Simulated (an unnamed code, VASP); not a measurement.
## TiAu: VASP beside the unnamed code

Aim: how closely do two programs agree when they are given the same cell, functional and k mesh? The cell is a member of a volume series, scaled by 0.94 from a relaxed one, so a pressure remains.

Main program and level: unnamed code; plane waves, with VASP 6.6.1 beside it; single point at PBEsol with D3(BJ) and electric field gradients at PBEsol with D3(BJ).

## Step 1: Set-up

It takes space group Pmma (No. 51, orthorhombic). Conventional cell: a = 4.461 Å, b = 2.752 Å, c = 4.764 Å, α = 90.00°, β = 90.00°, γ = 90.00°. Nearest to Ti lie 8 Au at 2.70 to 2.77 Å and 4 Ti at 2.75 to 2.83 Å. Nearest to Au lie 8 Ti at 2.70 to 2.77 Å and 4 Au at 2.75 to 2.81 Å. Farther neighbours are not listed.

As a file:

```
Ti Au
1.0
     4.46079    0.00000    0.00000
     0.00000    2.75162    0.00000
     0.00000    0.00000    4.76422
Ti Au
2 2
Direct
  0.25000 0.00000 0.81668
  0.75000 0.00000 0.18332
  0.25000 0.50000 0.32115
  0.75000 0.50000 0.67885
```

## Step 2: VASP: single point, PBEsol with D3(BJ), volume scaled by 0.94

With cell and atoms fixed, the geometry can't cause a difference; cores, projectors, grids and the points listed under the comparison can.

Lines of VASP's logs that name or quote its potential files are left out.

File INCAR:

```
SYSTEM = TiAu
PREC = Accurate
ENCUT = 400
EDIFF = 1E-06
NELM = 100
ISMEAR = 1
SIGMA = 0.2
LREAL = .FALSE.
ALGO = Normal
GGA = PS
IVDW = 12
NBANDS = 29
LORBIT = 11
LWAVE = .FALSE.
LCHARG = .FALSE.
KPAR = 4
ISIF = 2
```

File POSCAR:

```
TiAu
1.0
    4.4607918209      0.0000000000      0.0000000000
    0.0000000000      2.7516170737      0.0000000000
    0.0000000000      0.0000000000      4.7642171388
Ti Au
2 2
Direct
    0.2500000000      0.0000000000      0.8166752463
    0.7500000000      0.0000000000      0.1833247537
    0.2500000000      0.5000000000      0.3211522654
    0.7500000000      0.5000000000      0.6788477346
```

File KPOINTS:

```
Automatic mesh
0
Gamma
6 9 6
0 0 0
```

The projector-augmented-wave data sets are Ti_sv and Au (PBE family, release 64).

Launch:

```
$ mpirun -np 4 vasp_std
```

Numbers of over 12 decimals in the logs are rounded to 6 here.

The log of the run:

```text
[banner, memory and clock lines left out]
running    4 mpi-ranks, on    1 nodes
 distrk:  each k-point on    1 cores,    4 groups
 distr:  one band on    1 cores,    1 groups

 POSCAR found type information on POSCAR TiAu
 POSCAR found :  2 types and       4 ions
|                                                                             |
|               ----> ADVICE to this user running VASP <----                  |
|                                                                             |
|     You enforced a specific xc type in the INCAR file but a different       |
|     [... a line on the potential file left out ...]
|     I HOPE YOU KNOW WHAT YOU ARE DOING!                                     |
|                                                                             |

 LDA part: xc-table for (Slater+PW92), standard interpolation
 POSCAR, INCAR and KPOINTS ok, starting setup
 FFT: planning ... GRIDC
 FFT: planning ... GRID_SOFT
 FFT: planning ... GRID
 WAVECAR not read
 entering main loop
       N       E                     dE             d eps       ncg     rms          rms(c)
DAV:   1     0.471274362002E+03    0.47127E+03   -0.20008E+04  4648   0.160E+03
DAV:   2     0.213296163327E+02   -0.44994E+03   -0.43286E+03  4840   0.469E+02
DAV:   3    -0.264777277043E+02   -0.47807E+02   -0.46317E+02  7835   0.135E+02
DAV:   4    -0.293545304392E+02   -0.28768E+01   -0.28332E+01  5989   0.301E+01
DAV:   5    -0.294941204335E+02   -0.13959E+00   -0.13952E+00  6466   0.565E+00    0.208E+01
DAV:   6    -0.261283375735E+02    0.33658E+01   -0.10598E+01  4763   0.258E+01    0.961E+00
DAV:   7    -0.259973481370E+02    0.13099E+00   -0.32429E+00  7047   0.130E+01    0.358E+00
DAV:   8    -0.258515847094E+02    0.14576E+00   -0.95372E-01  6111   0.739E+00    0.329E+00
DAV:   9    -0.258427391664E+02    0.88455E-02   -0.80949E-02  5329   0.279E+00    0.723E-01
DAV:  10    -0.258376631829E+02    0.50760E-02   -0.17808E-02  5911   0.132E+00    0.750E-02
DAV:  11    -0.258378355594E+02   -0.17238E-03   -0.15084E-03  7219   0.232E-01    0.664E-02
DAV:  12    -0.258378293036E+02    0.62558E-05   -0.92198E-05  5717   0.765E-02    0.385E-02
DAV:  13    -0.258378420251E+02   -0.12721E-04   -0.19220E-05  5487   0.394E-02    0.227E-02
DAV:  14    -0.258378380188E+02    0.40063E-05   -0.27359E-05  6289   0.399E-02    0.317E-03
DAV:  15    -0.258378382151E+02   -0.19632E-06   -0.51301E-07  3141   0.618E-03
   1 F= -.28725847E+02 E0= -.28724239E+02  d E =-.482260E-02
```

OUTCAR, selected parts (step 2):

```text
ion  position               nearest neighbor table
   1  0.250  0.000  0.817-   4 2.70   4 2.70   4 2.70   4 2.70   3 2.73   3 2.73   3 2.77   3 2.77
                             2 2.83   2 2.83
   2  0.750  0.000  0.183-   3 2.70   3 2.70   3 2.70   3 2.70   4 2.73   4 2.73   4 2.77   4 2.77
                             1 2.83   1 2.83
   3  0.250  0.500  0.321-   2 2.70   2 2.70   2 2.70   2 2.70   1 2.73   1 2.73   1 2.77   1 2.77
                             4 2.81   4 2.81
   4  0.750  0.500  0.679-   1 2.70   1 2.70   1 2.70   1 2.70   2 2.73   2 2.73   2 2.77   2 2.77
                             3 2.81   3 2.81

  LATTYP: Found a simple orthorhombic cell.
 ALAT       =     2.7516170737
 B/A-ratio  =     1.6211528354
 C/A-ratio  =     1.7314244719

 Subroutine GETGRP returns: Found  8 space group operations
 (whereof  4 operations were pure point group operations)

The static configuration has the point symmetry C_2h.
 The point group associated with its full space group is D_2h.

 Found     80 irreducible k-points:

   k-points           NKPTS =     80   k-points in BZ     NKDIM =     80   number of bands    NBANDS=     29

   dimension x,y,z NGX =    30 NGY =   18 NGZ =   32
   dimension x,y,z NGXF=    60 NGYF=   36 NGZF=   64

   ENCUT  =  400.0 eV  29.40 Ry    5.42 a.u.   7.27  4.49  7.77*2*pi/ulx,y,z

   NELECT =      46.0000    total number of electrons

 k-points in reciprocal lattice and weights: Automatic mesh
   0.00000000  0.00000000  0.00000000       0.003
   0.16666667  0.00000000  0.00000000       0.006
   0.33333333  0.00000000  0.00000000       0.006
   0.50000000  0.00000000  0.00000000       0.003
   0.00000000  0.11111111  0.00000000       0.006
   0.16666667  0.11111111  0.00000000       0.012
   0.33333333  0.11111111  0.00000000       0.012
   0.50000000  0.11111111  0.00000000       0.006
   0.00000000  0.22222222  0.00000000       0.006
[...]
0.33333333  0.44444444  0.50000000       0.012
   0.50000000  0.44444444  0.50000000       0.006

 average (electrostatic) potential at core
       1 -69.1494       2 -69.1494       3 -63.2723       4 -63.2723

 E-fermi :  11.4417

 k-point     1 :       0.0000    0.0000    0.0000
  band No.  band energies     occupation
    ...
     20       8.0563      2.00000
     21       9.8365      2.00000
     22      10.7900      2.00004
     23      11.0097      2.00923
     24      11.2802      1.98387
     25      11.5284      0.33681
     26      13.3283     -0.00000
     27      13.9424     -0.00000
     28      14.0079     -0.00000
     29      14.2975     -0.00000

 k-point     2 :       0.1667    0.0000    0.0000
  band No.  band energies     occupation
    ...
     20       7.9366      2.00000
     21      10.1341      2.00000
     22      10.3710      2.00000
     23      10.9434      2.00241
     24      11.3388      1.75595
     25      11.6779     -0.07030
     26      13.2556     -0.00000
     27      13.8040     -0.00000
     28      14.0402     -0.00000
     29      14.2114     -0.00000

 k-point     3 :       0.3333    0.0000    0.0000
  band No.  band energies     occupation
    ...
     20       7.4440      2.00000
     21      10.0337      2.00000
     22      10.7864      2.00004
     23      11.1968      2.07092
     24      11.3493      1.69687
     25      11.9236     -0.00343
     26      12.5726     -0.00000
     27      13.6056     -0.00000
     28      13.7839     -0.00000
     29      14.0909     -0.00000

 Edisp (eV)   -2.88801

  Total       4.93085     4.47245     4.93187     0.00000     0.00000     0.00000
  in kB     135.09553   122.53618   135.12349     0.00000     0.00000     0.00000
  external pressure =      130.92 kB  Pullay stress =        0.00 kB

  energy-cutoff  :      400.00
  volume of cell :       58.48
      direct lattice vectors                 reciprocal lattice vectors
     4.460791821  0.000000000  0.000000000     0.224175447  0.000000000  0.000000000
     0.000000000  2.751617074  0.000000000     0.000000000  0.363422661  0.000000000
     0.000000000  0.000000000  4.764217139     0.000000000  0.000000000  0.209898074

 POSITION                                       TOTAL-FORCE (eV/Angst)
 -----------------------------------------------------------------------------------
      1.11520      0.00000      3.89082         0.000000     -0.000000      0.178777
      3.34559      0.00000      0.87340        -0.000000     -0.000000     -0.178777
      1.11520      1.37581      1.53004         0.000000      0.000000     -0.020318
      3.34559      1.37581      3.23418        -0.000000     -0.000000      0.020318
 -----------------------------------------------------------------------------------
    total drift:                                0.000000     -0.000000      0.000000

  FREE ENERGIE OF THE ION-ELECTRON SYSTEM (eV)
  ---------------------------------------------------
  free  energy   TOTEN  =       -28.7258469065 eV

  energy  without entropy=      -28.7210243021  energy(sigma->0) =      -28.72423937

 total charge
# of ion       s       p       d       tot
------------------------------------------
    1        2.213   6.158   1.994  10.365
    2        2.213   6.158   1.994  10.365
    3        0.756   0.651   8.583   9.989
    4        0.756   0.651   8.583   9.989
--------------------------------------------------
tot          5.937  13.617  21.155  40.708

[... 3 further parts left out ...]
```

The run ends at a pressure of 13.09 GPa, with forces up to 0.18 eV/Å.

## Step 3: unnamed code: single point, PBEsol with D3(BJ), volume scaled by 0.94

The unnamed code runs on its default PAW (the set named soft_2) files.

The same cell, functional, mesh and smearing now go to the unnamed code, which takes its cutoff from its data sets.

File input.yaml:

```yaml
crystal:
  lattice:
    - [4.4607918209, 0.0, 0.0]
    - [0.0, 2.7516170737, 0.0]
    - [0.0, 0.0, 4.7642171388]
  atoms:
    - { symbol: Ti, position: [0.25, 0.0, 0.8166752463] }
    - { symbol: Ti, position: [0.75, 0.0, 0.1833247537] }
    - { symbol: Au, position: [0.25, 0.5, 0.3211522654] }
    - { symbol: Au, position: [0.75, 0.5, 0.6788477346] }
hamiltonian:
  xc: pbesol
  pseudopotentials: { kind: paw }
  dispersion: d3bj
kpoints:
  mp_grid: { grid: [6, 9, 6] }
scf:
  occupations: { method: methfessel_paxton, width: 0.2 }
  n_extra_bands: 5
output:
  forces: true
  stress: true
  eigenvalues: true
```

Launch:

```
$ dft run input.yaml --threads 2 --pin off --max-ram 4608MiB --backend cpu --events-out ev --progress --plain --runs-dir out
```

The log of the run:

```text
scf.n_extra_bands = 5 over 31 filled bands (N_el = 62.0): the run solves 36 bands
Engine: dft, aarch64-unknown-linux-gnu
Pseudopotentials: kind: paw
Pseudopotential: Ti, paw, valence charge 12, recommended cutoff 420 eV (normal), Ti.paw
Pseudopotential: Au, paw, valence charge 19, recommended cutoff 420 eV (normal), Au.paw
Functional definition: PBEsol
  exchange = pbesol_x
  correlation = pbesol_c
Crystal: 4 atoms, lattice volume = 58.478 Å³
Basis set: ecut = 420 eV, 1149 PW (Γ), exchange–correlation on 60×40×64 points (8 copies of the dense FFT grid, shifted against one another)
Bands: 36, of which v1, the nominal top of the filled ones, is band 31 counted from 1 (30 counted from 0)
Symmetry: 8 space group operations
Space group: Pmma (ITA 51), of the structure as read, at distance tolerance 3.9e-5 Å
k-points: 80 of 324
Non-local potential: Ti, projectors of the file, l = 0: 3, l = 1: 2, l = 2: 3, l = 3: 1
Non-local potential: Au, projectors of the file, l = 0: 3, l = 1: 2, l = 2: 2, l = 3: 1
PAW form: soft (Blöchl's): semilocal exchange-correlation on the pseudo side does not see the compensation charge
PAW frozen core: Ti, regenerated for the run's functional, and the local potential with it (the file was generated under x = pbe(κ = 0.804, μ = 0.219515), c = pbe(β = 0.066725))
PAW frozen core: Au, regenerated for the run's functional, and the local potential with it (the file was generated under x = pbe(κ = 0.804, μ = 0.219515), c = pbe(β = 0.066725))
PAW one-centre angular grid: Ti, 590 points (default); XC on 64 Gauss nodes
PAW one-centre angular grid: Au, 590 points (default); XC on 64 Gauss nodes
Initial density: superposition of atomic densities (neutral atoms: chi_scale 0, normalization atom), corrected by the library's trained network
Initial wavefunctions: pseudopotential atomic-orbital guess
Functional: x = pbesol(κ = 0.804, μ = 0.123457), c = pbesol(β = 0.046)
SCF iter   1: F=—  HF=-30966.216384 eV  |F-HF|=—  |Δ(HF+E_count)|=         —  Δρ=9.67e-3  dr2=4.04e-2  ethr=1.77e-3  ⟨swp⟩=3.9  Hψ=8525  notcnv=0
preconditioner: auto → Kerker (q_TF=auto, 2.755 Å⁻¹)  [metal: Δε(μ)=0.006 eV  Ē_g=6.059 eV  σ=0.200 eV  W_gap=0.02  n_scr=20 (ndim 8)  ℏωp=26.6 eV  f_vac=0.000  D(μ)=4.73/eV (n_scr^D=54)]
SCF iter   2: F=—  HF=-30966.208177 eV  |F-HF|=—  |Δ(HF+E_count)|=   8.21e-3  S|Δr|=    0.00e0  Δρ=4.66e-3  dr2=9.97e-3  ethr=6.52e-5  ⟨swp⟩=2.5  Hψ=4850  notcnv=0
SCF iter   3: F=—  HF=-30966.205588 eV  |F-HF|=—  |Δ(HF+E_count)|=   2.59e-3  S|Δr|=    0.00e0  Δρ=9.94e-4  dr2=8.88e-4  ethr=1.61e-5  ⟨swp⟩=2.0  Hψ=4059  notcnv=0
SCF iter   4: F=—  HF=-30966.205407 eV  |F-HF|=—  |Δ(HF+E_count)|=   1.81e-4  S|Δr|=    0.00e0  Δρ=2.03e-4  dr2=5.50e-5  ethr=1.43e-6  ⟨swp⟩=2.0  Hψ=4088  notcnv=0
SCF iter   5: F=—  HF=-30966.205395 eV  |F-HF|=—  |Δ(HF+E_count)|=   1.19e-5  S|Δr|=    0.00e0  Δρ=5.75e-5  dr2=1.83e-6  ethr=8.87e-8  ⟨swp⟩=2.0  Hψ=4030  notcnv=0
SCF iter   6: F=—  HF=-30966.205395 eV  |F-HF|=—  |Δ(HF+E_count)|=   2.69e-7  S|Δr|=    0.00e0  Δρ=1.63e-5  dr2=1.83e-7  ethr=2.95e-9  ⟨swp⟩=2.3  Hψ=4933  notcnv=0
SCF iter   7: F=-30966.205394 eV  HF=-30966.205394 eV  |F-HF|=4.61e-9  |Δ(HF+E_count)|=   3.57e-8  S|Δr|=    0.00e0  Δρ=4.36e-6  dr2=1.04e-8  ethr=1.61e-10  ⟨swp⟩=5.1  Hψ=10808  notcnv=0
SCF 1 converged in 7 iterations: F = -30966.205394 eV  dr2 = 1.04e-8
  greatest PAW one-centre occupation: 1.001 electrons in one spin orbital (limit 2), on the Au atom at site 3 (counted from 0), in its partial waves of l = 0
SCF converged after 7 iterations
Stability not checked: this state was not tested for a lower state beside it, because cold or Methfessel-Paxton smearing, or corrected tetrahedra, fill the levels in a way that the test cannot read (fill_not_monotonic; see scf.lower_state_search)
Free energy (F): -30966.205394 eV
Harris-Foulkes:  -30966.205394 eV  (|F-HF|=4.61e-9)
Internal energy: -30966.200513 eV  (E = F + TS)
E sigma→0 (E₀):  -30966.204174 eV
Entropy (-TS):   -0.004881 eV (-1.220 meV/atom)
Fermi energy:    20.898885 eV
--- Per-component energies (eV) ---
  E_band       = -595.993684
  E_kinetic    = 1767.208015
  E_local      = -4727.280976  (includes V_loc(G=0)·N_el)
  E_nonlocal   = 166.041683
  E_hartree    = 2032.936893
  E_xc         = -655.446369
  E_vxc        = -804.108640  (∫ρ·V_xc dr)
  E_paw        = -21173.125565  (= ΣΔE_a)
  E_vpaw       = -1063.725373  (= ΣTr[D̂ρ^β])
  E_aug_tail   = 0.002878  (compensation charges beyond the density's cutoff)
  E_ewald      = -8374.545940
  E_disp       = -2.888859  (pairwise vdW)
  E_core_change = 0.897727  (= ΣΔE_core)
  E_smearing   = -0.004881  (= −TS)
  E_closure    = -0.000000  (closes the sum)
  Σ components = -30966.205394   (vs F -30966.205394, Δ=0.00e0)
--- Forces (eV/Å), atoms counted from 1 ---
  atom   1  Ti     0.00000000     0.00000000     0.18036311
  atom   2  Ti     0.00000000     0.00000000    -0.18036311
  atom   3  Au     0.00000000     0.00000000    -0.02241796
  atom   4  Au     0.00000000     0.00000000     0.02241796
  max |Σ_I F_I| component: 0.00e0 eV/Å
--- Stress (GPa, compression-positive) ---
       14.168914       0.000000       0.000000
        0.000000      12.809488       0.000000
        0.000000       0.000000      14.174433
  P = ⅓ Tr σ = 13.7176 GPa (137.176 kbar)
--- Band table (eV; the first three rows and the last of 80) ---
  k-point 0: bands = [... 27 lower, 17.5115, 19.2844, 20.2361, 20.4635, 20.7353, 20.9870, 22.7928, 23.4088, ... 1 higher]
  k-point 1: bands = [... 27 lower, 17.0919, 19.2590, 20.1433, 20.3869, 20.6534, 20.8965, 23.2540, 23.3147, ... 1 higher]
  k-point 2: bands = [... 27 lower, 16.6799, 19.1962, 20.0484, 20.2554, 20.4867, 20.7434, 22.1745, 22.9877, ... 1 higher]
  k-point 79: bands = [... 27 lower, 19.2273, 20.5826, 20.5826, 21.5009, 21.5009, 21.8855, 21.8855, 23.3324, ... 1 higher]
```

Run time: 3.2 s. Hardware: 2 threads of Arm Neoverse V2, shared host; peak memory 0.42 GiB.

The column dr2 measures how far the density is from self-consistency, as an energy; F and HF (Harris–Foulkes) agree once it is small.

The run ends at a pressure of 13.72 GPa, with forces up to 0.18 eV/Å.

## Step 4: Side by side

Known differences besides the potentials themselves: the data sets hold 62 valence electrons in the unnamed code (default PAW (the set named soft_2) files) and 46 in VASP; the cutoff is 420 eV in the unnamed code and 400 eV in VASP; the unnamed code makes its cores anew for this functional, VASP keeps those of its PBE data sets; VASP leaves aspherical gradient terms in its spheres out (LASPH is not set), the unnamed code keeps them. Total energies have different zeros and are not compared.

Both answers:

```csv
quantity,unnamed code,VASP,difference
pressure (GPa),13.72,13.09,+0.63
```

Forces (eV/Å; atoms numbered as in POSCAR):

```csv
atom,"unnamed code x, y, z","VASP x, y, z"
Ti1,"0.000, 0.000, 0.180","0.000, 0.000, 0.179"
Ti2,"0.000, 0.000, -0.180","0.000, 0.000, -0.179"
Au3,"0.000, 0.000, -0.022","0.000, 0.000, -0.020"
Au4,"0.000, 0.000, 0.022","0.000, 0.000, 0.020"
```

The forces differ by 1.1 meV/Å r.m.s., which is 1.5 % of the r.m.s. force of 0.07 eV/Å (both taken over all components).

## Step 5: unnamed code: single point, PBEsol with D3(BJ), volume scaled by 1.06

With cell and atoms fixed, the geometry can't cause a difference; cores, projectors, grids and the points listed under the comparison can. The cell compared in this pair holds 65.94 Å³, against 58.48 Å³ for the pair before.

The cell is a member of a volume series, scaled by 1.06 from a relaxed one, so a pressure remains.

Edit input.yaml of step 3 so:

```diff
@@ -2,5 +2,5 @@
   lattice:
-    - [4.4607918209, 0.0, 0.0]
-    - [0.0, 2.7516170737, 0.0]
-    - [0.0, 0.0, 4.7642171388]
+    - [4.6430635329, 0.0, 0.0]
+    - [0.0, 2.8640504656, 0.0]
+    - [0.0, 0.0, 4.9588870649]
   atoms:
```

The log of the run:

```text
[...]
Crystal: 4 atoms, lattice volume = 65.943 Å³
Basis set: ecut = 420 eV, 1299 PW (Γ), exchange–correlation on 64×40×72 points (8 copies of the dense FFT grid, shifted against one another)
Bands: 36, of which v1, the nominal top of the filled ones, is band 31 counted from 1 (30 counted from 0)
Symmetry: 8 space group operations
[...]
k-points: 80 of 324
[...]
k-point 0: bands = [... 27 lower, 14.9499, 16.5968, 17.4644, 17.6804, 17.8858, 18.1061, 19.6868, 20.1830, ... 1 higher]
  k-point 1: bands = [... 27 lower, 14.5403, 16.6038, 17.3955, 17.6187, 17.8285, 18.0438, 20.0544, 20.1122, ... 1 higher]
  k-point 2: bands = [... 27 lower, 14.1870, 16.5992, 17.3277, 17.5124, 17.7052, 17.9302, 19.1609, 19.8685, ... 1 higher]
  k-point 79: bands = [... 27 lower, 16.4456, 17.7734, 17.7734, 18.5636, 18.5636, 18.8753, 18.8753, 20.0785, ... 1 higher]
[key lines of the parts left out:]
SCF converged after 7 iterations
Free energy (F): -30966.254509 eV
Fermi energy:    18.048558 eV
P = ⅓ Tr σ = -9.0806 GPa (-90.806 kbar)
```

Elapsed: 4.5 s, on 2 threads; peak memory 0.43 GiB; 8.8 s of CPU time.

The run ends at a pressure of -9.08 GPa, with forces up to 0.14 eV/Å.

(Part 1 of 2 ends here.)

[Lines on the potential files, build, host, timing and source positions are cut from VASP's logs without a mark.]

[Logs are printed without paths, hosts, clocks, repeated set-up lines and the standing remarks that a program may print on its own settings, such as how far it seeks lower states.]

[Hosts, paths, dates, database ids (printed as entryN), source tags and the programs' standing remarks are cut or masked in the printed files.]
